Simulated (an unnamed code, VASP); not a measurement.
**InSe in two plane-wave programs**

Aim: how closely do two programs agree when they are given the same cell, functional and k mesh?

Program: the unnamed code. Level of theory: plane waves, with VASP 6.6.1 beside it; single point at PBEsol. Results are calculated unless marked as measured.

## 1. The starting structure

The structure is hexagonal, space group P-6m2 (No. 187). Conventional cell: a = 4.047 Å, b = 4.047 Å, c = 18.052 Å, α = 90.00°, β = 90.00°, γ = 120.00°. Nearest to In lie 3 Se at 2.65 Å and 1 In at 2.79 Å. Nearest to Se lie 3 In at 2.65 Å. Se has 3 In at 2.65 Å nearest. Farther neighbours and most contacts between anions are not listed.

Structure file:

```cif
data_structure
_symmetry_space_group_name_H-M 'P-6m2'
_symmetry_Int_Tables_number 187
_cell_length_a 4.0473
_cell_length_b 4.0473
_cell_length_c 18.0521
_cell_angle_alpha 90.000
_cell_angle_beta 90.000
_cell_angle_gamma 120.000
_cell_volume 256.09
loop_
_atom_site_label
_atom_site_type_symbol
_atom_site_symmetry_multiplicity
_atom_site_Wyckoff_symbol
_atom_site_fract_x
_atom_site_fract_y
_atom_site_fract_z
_atom_site_occupancy
In1 In 2 h 0.33333 0.66667 0.07739 1
In2 In 2 g 0.00000 0.00000 0.42261 1
Se1 Se 2 h 0.33333 0.66667 0.35298 1
Se2 Se 2 i 0.66667 0.33333 0.14700 1
```

## 2. The unnamed code: single point, PBEsol

The unnamed code runs on its default PAW (the set named soft_2) files.

With cell and atoms fixed, the geometry can't cause a difference; cores, projectors, grids and the points listed under the comparison can.

Contents of input.yaml:

```yaml
crystal:
  lattice:
    - [4.0473293151, 0.0, 0.0]
    - [-2.0236646576, 3.5050900044, 0.0]
    - [0.0, 0.0, 18.05206491]
  atoms:
    - { symbol: In, position: [0.3333333333, 0.6666666667, 0.07739049] }
    - { symbol: In, position: [0.3333333333, 0.6666666667, 0.92260951] }
    - { symbol: In, position: [0.0, 0.0, 0.42260632] }
    - { symbol: In, position: [0.0, 0.0, 0.57739368] }
    - { symbol: Se, position: [0.3333333333, 0.6666666667, 0.35298428] }
    - { symbol: Se, position: [0.3333333333, 0.6666666667, 0.64701572] }
    - { symbol: Se, position: [0.6666666667, 0.3333333333, 0.14699993] }
    - { symbol: Se, position: [0.6666666667, 0.3333333333, 0.85300007] }
hamiltonian:
  xc: pbesol
  pseudopotentials: { kind: paw }
kpoints:
  mp_grid: { grid: [6, 6, 2] }
scf:
  occupations: { method: gaussian, width: 0.05 }
  n_extra_bands: 6
output:
  forces: true
  stress: true
  eigenvalues: true
```

The run is started by

```sh
dft run input.yaml --threads 4 --pin off --max-ram 9216MiB --backend cpu --events-out ev --progress --plain --runs-dir out
```

Numbers of over 12 decimals in the logs are rounded to 6 here.

The log of the run:

```text
scf.n_extra_bands = 6 over 58 filled bands (N_el = 116.0): the run solves 64 bands
Engine: dft, x86_64-unknown-linux-gnu
Pseudopotentials: kind: paw
Pseudopotential: In, paw, valence charge 13, recommended cutoff 420 eV (normal), In.paw
Pseudopotential: Se, paw, valence charge 16, recommended cutoff 420 eV (normal), Se.paw
Functional definition: PBEsol
  exchange = pbesol_x
  correlation = pbesol_c
Crystal: 8 atoms, lattice volume = 256.091 Å³
Basis set: ecut = 420 eV, 4981 PW (Γ), exchange–correlation on 60×60×250 points (8 copies of the dense FFT grid, shifted against one another)
Bands: 64, of which v1, the nominal top of the filled ones, is band 58 counted from 1 (57 counted from 0)
Symmetry: 12 space group operations
Space group: P-6m2 (ITA 187), of the structure as read, at distance tolerance 6.4e-5 Å
k-points: 14 of 72 (time reversal used)
Non-local potential: In, projectors of the file, l = 0: 2, l = 1: 2, l = 2: 2, l = 3: 2
Non-local potential: Se, projectors of the file, l = 0: 2, l = 1: 2, l = 2: 3, l = 3: 1
PAW form: soft (Blöchl's): semilocal exchange-correlation on the pseudo side does not see the compensation charge
PAW frozen core: In, regenerated for the run's functional, and the local potential with it (the file was generated under x = pbe(κ = 0.804, μ = 0.219515), c = pbe(β = 0.066725))
PAW frozen core: Se, regenerated for the run's functional, and the local potential with it (the file was generated under x = pbe(κ = 0.804, μ = 0.219515), c = pbe(β = 0.066725))
PAW one-centre angular grid: In, 590 points (default); XC on 64 Gauss nodes
PAW one-centre angular grid: Se, 590 points (default); XC on 64 Gauss nodes
Initial density: superposition of atomic densities (neutral atoms: chi_scale 0, normalization atom), corrected by the library's trained network
Initial wavefunctions: pseudopotential atomic-orbital guess
Functional: x = pbesol(κ = 0.804, μ = 0.123457), c = pbesol(β = 0.046)
SCF iter   1: F=—  HF=-43802.275390 eV  |F-HF|=—  |Δ(HF+E_count)|=         —  Δρ=4.08e-3  dr2=7.86e-2  ethr=1.77e-3  ⟨swp⟩=6.0  Hψ=3653  notcnv=0
preconditioner: auto → Resta (q_TF=auto, 2.391 Å⁻¹)  ε∞=3.6  [insulator: Δε(μ)=0.630 eV  Ē_g=12.602 eV  σ=0.050 eV  W_gap=1.00  n_scr=66 (ndim 8)  ℏωp=20.2 eV  f_vac=0.164  D(μ)=0.00/eV (n_scr^D=0)  ε∞_Penn≈3.6]
SCF iter   2: F=—  HF=-43802.256437 eV  |F-HF|=—  |Δ(HF+E_count)|=   1.90e-2  Δρ=1.45e-3  dr2=5.92e-3  ethr=6.78e-5  ⟨swp⟩=2.1  Hψ=1306  notcnv=0  defer=28
SCF iter   3: F=—  HF=-43802.255772 eV  |F-HF|=—  |Δ(HF+E_count)|=   6.65e-4  Δρ=5.72e-4  dr2=1.10e-3  ethr=5.10e-6  ⟨swp⟩=2.3  Hψ=1308  notcnv=0  defer=28
SCF iter   4: F=—  HF=-43802.255945 eV  |F-HF|=—  |Δ(HF+E_count)|=   1.73e-4  Δρ=1.73e-4  dr2=1.15e-4  ethr=9.51e-7  ⟨swp⟩=2.0  Hψ=1078  notcnv=0  defer=28
SCF iter   5: F=—  HF=-43802.256010 eV  |F-HF|=—  |Δ(HF+E_count)|=   6.47e-5  Δρ=4.72e-5  dr2=7.21e-6  ethr=9.90e-8  ⟨swp⟩=2.6  Hψ=1272  notcnv=0  defer=28
SCF iter   6: F=—  HF=-43802.255997 eV  |F-HF|=—  |Δ(HF+E_count)|=   1.27e-5  Δρ=1.06e-5  dr2=4.12e-7  ethr=6.21e-9  ⟨swp⟩=2.0  Hψ=1160  notcnv=0  defer=28
SCF iter   7: F=-43802.255998 eV  HF=-43802.255998 eV  |F-HF|=3.56e-8  |Δ(HF+E_count)|=   6.43e-7  Δρ=3.31e-6  dr2=4.99e-8  ethr=8.62e-11  ⟨swp⟩=9.9  Hψ=4030  notcnv=0
SCF 1 converged in 7 iterations: F = -43802.255998 eV  dr2 = 4.99e-8
  greatest PAW one-centre occupation: 1.000 electrons in one spin orbital (limit 2), on the Se atom at site 4 (counted from 0), in its partial waves of l = 2
SCF converged after 7 iterations
Free energy (F): -43802.255998 eV
Harris-Foulkes:  -43802.255998 eV  (|F-HF|=3.56e-8)
Internal energy: -43802.255998 eV  (E = F + TS)
E sigma→0 (E₀):  -43802.255998 eV
Fermi energy:    6.123779 eV
--- Per-component energies (eV) ---
  E_band       = -1962.388351
  E_kinetic    = 1444.458533
  E_local      = -16980.013587  (includes V_loc(G=0)·N_el)
  E_nonlocal   = -896.921456
  E_hartree    = 7799.816233
  E_xc         = -1264.603632
  E_vxc        = -788.356947  (∫ρ·V_xc dr)
  E_paw        = -23808.289897  (= ΣΔE_a)
  E_vpaw       = -341.185450  (= ΣTr[D̂ρ^β])
  E_aug_tail   = -0.002316  (compensation charges beyond the density's cutoff)
  E_ewald      = -10101.677288
  E_core_change = 4.977412  (= ΣΔE_core)
  E_smearing   = -0.000000  (= −TS)
  E_closure    = 0.000000  (closes the sum)
  Σ components = -43802.255998   (vs F -43802.255998, Δ=0.00e0)
--- Forces (eV/Å), atoms counted from 1 ---
  atom   1  In    -0.00000000     0.00000000    -0.05994661
  atom   2  In    -0.00000000     0.00000000     0.05994661
  atom   3  In    -0.00000000     0.00000000     0.05968820
  atom   4  In    -0.00000000     0.00000000    -0.05968820
  atom   5  Se     0.00000000    -0.00000000    -0.01167550
  atom   6  Se     0.00000000    -0.00000000     0.01167550
  atom   7  Se     0.00000000     0.00000000     0.01172754
  atom   8  Se     0.00000000     0.00000000    -0.01172754
  max |Σ_I F_I| component: 1.85e-17 eV/Å
--- Stress (GPa, compression-positive) ---
       -0.883163       0.000000       0.000000
       -0.000000      -0.883163       0.000000
        0.000000       0.000000      -0.552275
  P = ⅓ Tr σ = -0.7729 GPa (-7.729 kbar)
--- Band table (eV; the first three rows and the last of 14) ---
  k-point 0: bands = [... 54 lower, 4.8375, 4.8600, 4.8600, 5.8036, 6.4440, 7.2493, 7.9469, 7.9914, ... 2 higher]
  k-point 1: bands = [... 54 lower, 4.8432, 4.8432, 5.2313, 5.2435, 6.9302, 6.9457, 7.9723, 7.9793, ... 2 higher]
  k-point 2: bands = [... 54 lower, 4.5263, 4.5966, 5.1121, 5.6790, 7.6016, 7.9715, 8.6165, 8.7380, ... 2 higher]
  k-point 13: bands = [... 54 lower, 3.9406, 4.0343, 4.2518, 4.3425, 7.8495, 7.9044, 8.4115, 8.4852, ... 2 higher]
```

Elapsed: 3.4 s, on 4 threads of Intel Xeon Platinum 8375C at 2.90GHz (Ice Lake), shared host; peak memory 0.82 GiB.

The run ends at a pressure of -0.77 GPa, with forces up to 0.060 eV/Å.

## 3. VASP: single point, PBEsol

The same cell, functional, mesh and smearing now go to VASP, with its own data sets and cutoff.

Lines of VASP's logs that name or quote its potential files are left out.

Contents of INCAR:

```
SYSTEM = InSe
PREC = Accurate
ENCUT = 400
EDIFF = 1E-05
NELM = 100
ISMEAR = 0
SIGMA = 0.05
LREAL = .FALSE.
ALGO = Normal
GGA = PS
NBANDS = 47
LORBIT = 11
LWAVE = .FALSE.
LCHARG = .FALSE.
KPAR = 4
```

Contents of POSCAR:

```
InSe
1.0
    4.0473293151      0.0000000000      0.0000000000
   -2.0236646576      3.5050900044      0.0000000000
    0.0000000000      0.0000000000     18.0520649100
In Se
4 4
Direct
    0.3333333333      0.6666666667      0.0773904900
    0.3333333333      0.6666666667      0.9226095100
    0.0000000000      0.0000000000      0.4226063200
    0.0000000000      0.0000000000      0.5773936800
    0.3333333333      0.6666666667      0.3529842800
    0.3333333333      0.6666666667      0.6470157200
    0.6666666667      0.3333333333      0.1469999300
    0.6666666667      0.3333333333      0.8530000700
```

Contents of KPOINTS:

```
Automatic mesh
0
Gamma
6 6 2
0 0 0
```

Potentials, in the order of the species: In_d and Se (PBE family, release 64).

The run is started by

```sh
mpirun -np 4 vasp_std
```

The log of the run:

```text
[banner, memory and clock lines left out]
running    4 mpi-ranks, on    1 nodes
 distrk:  each k-point on    1 cores,    4 groups
 distr:  one band on    1 cores,    1 groups

 POSCAR found type information on POSCAR InSe
 POSCAR found :  2 types and       8 ions
|                                                                             |
|               ----> ADVICE to this user running VASP <----                  |
|                                                                             |
|     You enforced a specific xc type in the INCAR file but a different       |
|     [... a line on the potential file left out ...]
|     I HOPE YOU KNOW WHAT YOU ARE DOING!                                     |
|                                                                             |

 LDA part: xc-table for (Slater+PW92), standard interpolation
 POSCAR, INCAR and KPOINTS ok, starting setup
 FFT: planning ... GRIDC
 FFT: planning ... GRID_SOFT
 FFT: planning ... GRID
 WAVECAR not read
 entering main loop
       N       E                     dE             d eps       ncg     rms          rms(c)
DAV:   1     0.703062134019E+03    0.70306E+03   -0.29439E+04  1316   0.146E+03
DAV:   2     0.707116384598E+02   -0.63235E+03   -0.61348E+03  1332   0.408E+02
DAV:   3    -0.260163435529E+02   -0.96728E+02   -0.94173E+02  1633   0.180E+02
DAV:   4    -0.318577434753E+02   -0.58414E+01   -0.58080E+01  1553   0.450E+01
DAV:   5    -0.320774081336E+02   -0.21966E+00   -0.21960E+00  1687   0.857E+00    0.954E+00
DAV:   6    -0.311890308556E+02    0.88838E+00   -0.15099E+00  1746   0.169E+01    0.548E+00
DAV:   7    -0.311348004286E+02    0.54230E-01   -0.93383E-01  1925   0.599E+00    0.130E+00
DAV:   8    -0.311252194322E+02    0.95810E-02   -0.10511E-01  1937   0.325E+00    0.918E-01
DAV:   9    -0.311263033075E+02   -0.10839E-02   -0.16538E-02  1565   0.512E-01    0.344E-01
DAV:  10    -0.311263511136E+02   -0.47806E-04   -0.15435E-03  2090   0.384E-01    0.184E-01
DAV:  11    -0.311265894194E+02   -0.23831E-03   -0.80084E-04  1715   0.176E-01    0.578E-02
DAV:  12    -0.311265719455E+02    0.17474E-04   -0.76790E-05  1530   0.727E-02    0.336E-02
DAV:  13    -0.311265852022E+02   -0.13257E-04   -0.24724E-05  1171   0.267E-02    0.147E-02
DAV:  14    -0.311265859082E+02   -0.70596E-06   -0.84572E-06   938   0.378E-02
   1 F= -.31126586E+02 E0= -.31126586E+02  d E =-.502161E-15
```

From OUTCAR (step 3):

```text
ion  position               nearest neighbor table
   1  0.333  0.667  0.077-   7 2.65   7 2.65   7 2.65   2 2.79
   2  0.333  0.667  0.923-   8 2.65   8 2.65   8 2.65   1 2.79
   3  0.000  0.000  0.423-   5 2.65   5 2.65   5 2.65   4 2.79
   4  0.000  0.000  0.577-   6 2.65   6 2.65   6 2.65   3 2.79
   5  0.333  0.667  0.353-   3 2.65   3 2.65   3 2.65
   6  0.333  0.667  0.647-   4 2.65   4 2.65   4 2.65
   7  0.667  0.333  0.147-   1 2.65   1 2.65   1 2.65
   8  0.667  0.333  0.853-   2 2.65   2 2.65   2 2.65

  LATTYP: Found a hexagonal cell.
 ALAT       =     4.0473293151
 C/A-ratio  =     4.4602411874

 Subroutine GETGRP returns: Found 12 space group operations
 (whereof 12 operations were pure point group operations)

The static configuration has the point symmetry D_3h.

 Found     14 irreducible k-points:

   k-points           NKPTS =     14   k-points in BZ     NKDIM =     14   number of bands    NBANDS=     47

   dimension x,y,z NGX =    28 NGY =   28 NGZ =  120
   dimension x,y,z NGXF=    56 NGYF=   56 NGZF=  240

   ENCUT  =  400.0 eV  29.40 Ry    5.42 a.u.   6.60  6.60 29.44*2*pi/ulx,y,z

   NELECT =      76.0000    total number of electrons

 k-points in reciprocal lattice and weights: Automatic mesh
   0.00000000  0.00000000  0.00000000       0.014
   0.16666667  0.00000000  0.00000000       0.083
   0.33333333  0.00000000  0.00000000       0.083
   0.50000000  0.00000000  0.00000000       0.042
   0.16666667  0.16666667  0.00000000       0.083
   0.33333333  0.16666667  0.00000000       0.167
   0.33333333  0.33333333  0.00000000       0.028
   0.00000000  0.00000000  0.50000000       0.014
   0.16666667  0.00000000  0.50000000       0.083
[...]
0.33333333  0.16666667  0.50000000       0.167
   0.33333333  0.33333333  0.50000000       0.028

 average (electrostatic) potential at core
       1 -97.8078       2 -97.8078       3 -97.8111       4 -97.8111       5 -54.8166
       6 -54.8166       7 -54.8126       8 -54.8126

 E-fermi :   3.1681

 k-point     1 :       0.0000    0.0000    0.0000
  band No.  band energies     occupation
    ...
     34       1.9074      2.00000
     35       1.9358      2.00000
     36       1.9564      2.00000
     37       1.9564      2.00000
     38       2.9065      2.00000
     39       3.5330      0.00000
     40       4.3360      0.00000
     41       5.0375      0.00000
     42       5.0781      0.00000
     43       7.3349      0.00000
    ...

 k-point     2 :       0.1667    0.0000    0.0000
  band No.  band energies     occupation
    ...
     34       1.5762      2.00000
     35       1.6222      2.00000
     36       1.6925      2.00000
     37       2.2138      2.00000
     38       2.7833      2.00000
     39       4.6948      0.00000
     40       5.0631      0.00000
     41       5.7087      0.00000
     42       5.8275      0.00000
     43       6.6782      0.00000
    ...

 k-point     3 :       0.3333    0.0000    0.0000
  band No.  band energies     occupation
    ...
     34       1.0653      2.00000
     35       1.1479      2.00000
     36       1.2345      2.00000
     37       2.0263      2.00000
     38       2.1673      2.00000
     39       4.6676      0.00000
     40       4.8726      0.00000
     41       5.0504      0.00000
     42       5.0640      0.00000
     43       6.8545      0.00000
    ...

  Total       -1.3700442     -1.3700442     -0.8640718      0.0000000      0.0000000     -0.0000000
  in kB       -8.5713759     -8.5713759     -5.4058725      0.0000000      0.0000000     -0.0000000
  external PRESSURE =      -7.5162081 kB  Pullay stress =       0.0000000 kB

  energy-cutoff  :      400.00
  volume of cell :      256.09
      direct lattice vectors                 reciprocal lattice vectors
     4.047329315  0.000000000  0.000000000     0.247076510  0.142649689  0.000000000
    -2.023664658  3.505090004  0.000000000     0.000000000  0.285299379  0.000000000
     0.000000000  0.000000000 18.052064910     0.000000000  0.000000000  0.055395325

 POSITION                                       TOTAL-FORCE (eV/Angst)
 -----------------------------------------------------------------------------------
     -0.00000      2.33673      1.39706         0.000000     -0.000000     -0.076874
     -0.00000      2.33673     16.65501         0.000000      0.000000      0.076874
      0.00000      0.00000      7.62892         0.000000     -0.000000      0.076014
      0.00000      0.00000     10.42315         0.000000     -0.000000     -0.076014
     -0.00000      2.33673      6.37210        -0.000000     -0.000000     -0.032799
     -0.00000      2.33673     11.67997        -0.000000      0.000000      0.032799
      2.02366      1.16836      2.65365         0.000000      0.000000      0.033226
      2.02366      1.16836     15.39841         0.000000     -0.000000     -0.033226
 -----------------------------------------------------------------------------------
    total drift:                                0.000001     -0.000000     -0.000000

  FREE ENERGIE OF THE ION-ELECTRON SYSTEM (eV)
  ---------------------------------------------------
  free  energy   TOTEN  =       -31.1265859082 eV

  energy  without entropy=      -31.1265859082  energy(sigma->0) =      -31.12658591

 total charge
# of ion       s       p       d       tot
------------------------------------------
    1        0.858   0.663   9.883  11.404
    2        0.858   0.663   9.883  11.404
    3        0.858   0.663   9.883  11.404
    4        0.858   0.663   9.883  11.404
    5        1.472   2.323   0.021   3.817
    6        1.472   2.323   0.021   3.817
    7        1.472   2.323   0.021   3.817
    8        1.472   2.323   0.021   3.817
--------------------------------------------------
tot          9.320  11.945  39.619  60.885

[... 3 further parts left out ...]
```

The run ends at a pressure of -0.75 GPa, with forces up to 0.077 eV/Å.

## 4. Comparison

Known differences besides the potentials themselves: the data sets hold 116 valence electrons in the unnamed code (default PAW (the set named soft_2) files) and 76 in VASP; the cutoff is 420 eV in the unnamed code and 400 eV in VASP; the unnamed code makes its cores anew for this functional, VASP keeps those of its PBE data sets; VASP leaves aspherical gradient terms in its spheres out (LASPH is not set), the unnamed code keeps them. Total energies have different zeros and are not compared.

Both answers:

```
              quantity  unnamed  VASP  difference
        pressure (GPa)   -0.77  -0.75       -0.02
gap on the k mesh (eV)   0.640  0.626      +0.014
```

Forces (eV/Å; atoms numbered as in POSCAR):

```
atom       unnamed x, y, z          VASP x, y, z
 In1  0.000, 0.000, -0.060  0.000, 0.000, -0.077
 In2   0.000, 0.000, 0.060   0.000, 0.000, 0.077
 In3   0.000, 0.000, 0.060   0.000, 0.000, 0.076
 In4  0.000, 0.000, -0.060  0.000, 0.000, -0.076
 Se5  0.000, 0.000, -0.012  0.000, 0.000, -0.033
 Se6   0.000, 0.000, 0.012   0.000, 0.000, 0.033
 Se7   0.000, 0.000, 0.012   0.000, 0.000, 0.033
 Se8  0.000, 0.000, -0.012  0.000, 0.000, -0.033
```

The forces differ by 11 meV/Å r.m.s., which is 32.5 % of the r.m.s. force of 0.03 eV/Å (both taken over all components). A gap on the mesh is an upper bound, since the band edges may lie between its points. The unnamed code's pressure holds a Pulay correction of 0.03 GPa; VASP's holds none.

## 5. Results

```yaml
r_m_s_force_difference_single_point_pbesol: 11 meV/Å
```

**Reading.** The r.m.s. force difference is 11 meV/Å (single point, PBEsol), within the 12 meV/Å picked in this series as the mark of a large difference. 1 further run of this series is not shown here. How closely two codes agree says nothing of how well the functional describes the real material.

[Lines on the potential files, build, host, timing and source positions are cut from VASP's logs without a mark.]

[Logs are printed without paths, hosts, clocks, repeated set-up lines and the standing remarks that a program may print on its own settings, such as how far it seeks lower states.]

[Hosts, paths, dates, database ids (printed as entryN), source tags and the programs' standing remarks are cut or masked in the printed files.]
